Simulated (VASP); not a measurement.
# Sr3Mg (P-6m2) in VASP: further runs, part 2 of 2

VASP 6.6.1. Earlier steps stand in the parts before.

### Step 3. Single point, r2SCAN

File POSCAR:

```
Sr3Mg
1.0
    4.2078350000      0.0000000000      0.0000000000
   -2.1039175000      3.6440920049      0.0000000000
    0.0000000000      0.0000000000     12.3733480000
Sr Mg
3 1
Direct
    0.6666670000      0.3333330000      0.0000000000
    0.0000000000      0.0000000000      0.2847300000
    0.0000000000      0.0000000000      0.7152700000
    0.6666670000      0.3333330000      0.5000000000
```

File INCAR.step1:

```
SYSTEM = Sr3Mg
PREC = Accurate
ENCUT = 520
ISMEAR = 1
SIGMA = 0.05
LREAL = .FALSE.
LASPH = .TRUE.
NELM = 100
NBANDS = 24
GGA = PE
ALGO = Normal
EDIFF = 1E-4
LWAVE = .TRUE.
LCHARG = .FALSE.
```

File INCAR.step2:

```
SYSTEM = Sr3Mg
PREC = Accurate
ENCUT = 520
EDIFF = 1E-6
ISMEAR = 1
SIGMA = 0.05
LREAL = .FALSE.
LASPH = .TRUE.
NELM = 100
ALGO = Normal
ISIF = 2
LWAVE = .FALSE.
LCHARG = .FALSE.
METAGGA = R2SCAN
LMIXTAU = .TRUE.
NBANDS = 24
ISTART = 1
```

File KPOINTS:

```
regular mesh
0
G
  7 7 2
  0 0 0
```

Potentials or basis: VASP PAW PBE potentials, release 64 (Sr_sv, Mg).

Command:

```sh
cat potpaw_PBE.64/Sr_sv/POTCAR potpaw_PBE.64/Mg/POTCAR > POTCAR
cp INCAR.step1 INCAR
mpirun -np 1 vasp_std > vasp.out
cp INCAR.step2 INCAR
mpirun -np 1 vasp_std > vasp.out
```

OUTCAR:

```text
SYSTEM = Sr3Mg
   PREC = Accurate
   ENCUT = 520
   EDIFF = 1E-6
   ISMEAR = 1
   LREAL = .FALSE.
   LASPH = .TRUE.
   NELM = 100
   ISIF = 2
   METAGGA = R2SCAN
   ISTART = 1

 ion  position               nearest neighbor table
   1  0.667  0.333  0.000-   2 4.28   3 4.28   2 4.28   3 4.28   2 4.28   3 4.28
   2  0.000  0.000  0.285-   4 3.61   4 3.61   4 3.61   1 4.28   1 4.28   1 4.28
   3  0.000  0.000  0.715-   4 3.61   4 3.61   4 3.61   1 4.28   1 4.28   1 4.28
   4  0.667  0.333  0.500-   2 3.61   3 3.61   2 3.61   3 3.61   2 3.61   3 3.61

  LATTYP: Found a hexagonal cell.
 ALAT       =     4.2078350000
 C/A-ratio  =     2.9405497126

  Lattice vectors:

 A1 = (   4.2078350000,   0.0000000000,   0.0000000000)
 A2 = (  -2.1039175000,   3.6440920049,   0.0000000000)
 A3 = (   0.0000000000,   0.0000000000,  12.3733480000)

Analysis of symmetry for initial positions (statically):
=====================================================================
 Subroutine PRICEL returns:
 Original cell was already a primitive cell.

 Routine SETGRP: Setting up the symmetry group for a
 hexagonal supercell.

 Subroutine GETGRP returns: Found 12 space group operations
 (whereof 12 operations were pure point group operations)
 out of a pool of 24 trial point group operations.

The static configuration has the point symmetry D_3h.

Analysis of symmetry for dynamics (positions and initial velocities):
=====================================================================
 Subroutine PRICEL returns:
 Original cell was already a primitive cell.

 Routine SETGRP: Setting up the symmetry group for a
 hexagonal supercell.
[... 112 lines left out ...]
   NUPDOWN=      -1.0000    fix difference up-down
   EMIN   =  10.00;   EMAX   =-10.00  energy-range for DOS
   EFERMI =   0.00;   METHOD = LEGACY
   ISMEAR =     1;   SIGMA  =   0.05  broadening in eV -4-tet -1-fermi 0-gaus
   EFERMI_NEDOS =   21; number of points for ismear=-14 and -15
   IALGO  =     38    algorithm
   IMIX   =      4    mixing-type and parameters
     AMIX     =   0.40;   BMIX     =  1.00
     AMIX_MAG =   1.60;   BMIX_MAG =  1.00
  volume/ion in A,a.u.               =      47.43       320.09
  Fermi-wavevector in a.u.,A,eV,Ry     =   0.904509  1.709275 11.131432  0.818137
  Thomas-Fermi vector in A             =   2.027965
   LORBIT       =      0    0 simple, 1 ext, 2 COOP (PROOUT), +10 PAW based schemes
   METAGGA = R2SCAN    functional components
   LHFCALC =     F    Hartree Fock is set to
   AEXX    =    0.0000 exact exchange contribution
   IVDW    =     0    specifies the selected vdW correction
   LEPSILON=     F    determine dielectric tensor
   LRPA    =     F    only Hartree local field effects (RPA)
 non-spin polarized calculation
 Methfessel and Paxton  Order N= 1 SIGMA  =   0.05
  energy-cutoff  :      520.00
  volume of cell :      189.73
 maximum number of plane-waves:      5128
 NGX is ok and might be reduce to    32
   NGX = 15   NGY = 15   NGZ = 47

 number of electron      32.0000000 magnetization

 Free energy of the ion-electron system (eV)
  ---------------------------------------------------
  ext. energy  EPLUGINS =         0.00000000
  ---------------------------------------------------
  free energy    TOTEN  =       -49.04655332 eV

  energy without entropy =      -49.04489908  energy(sigma->0) =      -49.04600191

 E-fermi :   1.6994     XC(G=0):  -7.9305

 val. band max:        1.6720445856   @ k =   0.2857   0.1429   0.0000
 cond. band min:       1.7054103834   @ k =   0.2857   0.2857   0.0000
 fundamental gap:      0.0333657978
 Fermi energy:         1.6993706429

 k-point     1 :       0.0000    0.0000    0.0000
  band No.  band energies     occupation
      1     -36.3758      2.00000
      2     -36.1810      2.00000
      3     -36.1809      2.00000
      4     -17.7698      2.00000
      5     -17.6522      2.00000
      6     -17.6522      2.00000
[... 421 lines left out ...]
     23       3.1192      0.00000
     24       4.4525      0.00000

------------------------ aborting loop because EDIFF is reached ----------------------------------------

  FORCE on cell =-STRESS in cart. coord.  units (eV):
  Direction    XX          YY          ZZ          XY          YZ          ZX
  --------------------------------------------------------------------------------------
  -------------------------------------------------------------------------------------
  Total        0.7149528      0.7149528     -0.1516021      0.0000000      0.0000000      0.0000000
  in kB        6.0374378      6.0374378     -1.2802082      0.0000000      0.0000000      0.0000000
  external PRESSURE =       3.5982224 kB  Pullay stress =       0.0000000 kB

 VOLUME and BASIS-vectors are now :
 -----------------------------------------------------------------------------
  energy-cutoff  :      520.00
  volume of cell :      189.73
      direct lattice vectors                 reciprocal lattice vectors
     4.207835000  0.000000000  0.000000000     0.237651904  0.137208391  0.000000000
    -2.103917500  3.644092005  0.000000000     0.000000000  0.274416782  0.000000000
     0.000000000  0.000000000 12.373348000     0.000000000  0.000000000  0.080818870

 POSITION                                       TOTAL-FORCE (eV/Angst)
 -----------------------------------------------------------------------------------
      2.10392      1.21470      0.00000         0.000000      0.000000     -0.000000
      0.00000      0.00000      3.52306        -0.000000     -0.000000      0.020647
      0.00000      0.00000      8.85028        -0.000000     -0.000000     -0.020647
      2.10392      1.21470      6.18667        -0.000000     -0.000000     -0.000000
 -----------------------------------------------------------------------------------
    total drift:                               -0.001625      0.000938      0.000000

  FREE ENERGIE OF THE ION-ELECTRON SYSTEM (eV)
  ---------------------------------------------------
  free  energy   TOTEN  =       -49.0465533243 eV

  energy  without entropy=      -49.0448990817  energy(sigma->0) =      -49.04600191
```

OUTCAR.step1:

```text
SYSTEM = Sr3Mg
   PREC = Accurate
   ENCUT = 520
   ISMEAR = 1
   LREAL = .FALSE.
   LASPH = .TRUE.
[... 651 lines left out ...]
      0.00000      0.00000      3.52306         0.000000     -0.000000     -0.004248
      0.00000      0.00000      8.85028         0.000000      0.000000      0.004248
      2.10392      1.21470      6.18667        -0.000000     -0.000000      0.000000
 -----------------------------------------------------------------------------------
    total drift:                               -0.001622      0.000936      0.000000

  FREE ENERGIE OF THE ION-ELECTRON SYSTEM (eV)
  ---------------------------------------------------
  free  energy   TOTEN  =        -6.1335342344 eV

  energy  without entropy=       -6.1332908977  energy(sigma->0) =       -6.13345312
```

Run time: 5.5 min. Hardware: 1 thread of AMD EPYC 7R43 (Zen 3), shared host; peak memory 0.32 GiB.

Results:

```yaml
Free_energy: -49.0466 eV
Pressure: 0.4 GPa
Largest_force: 0.021 eV/Å
Band_gap_on_the_k_mesh: zero (band 16 reaches 1.79 eV, above the bottom of band 17 at 1.57 eV)
```

Forces on the atoms (eV/Å):
```
Sr   0.000  0.000  0.000
Sr   0.000  0.000  0.021
Sr   0.000  0.000 -0.021
Mg   0.000  0.000  0.000
```

Caveat: the PAW data sets were made with another functional, which shifts forces and pressure a little.
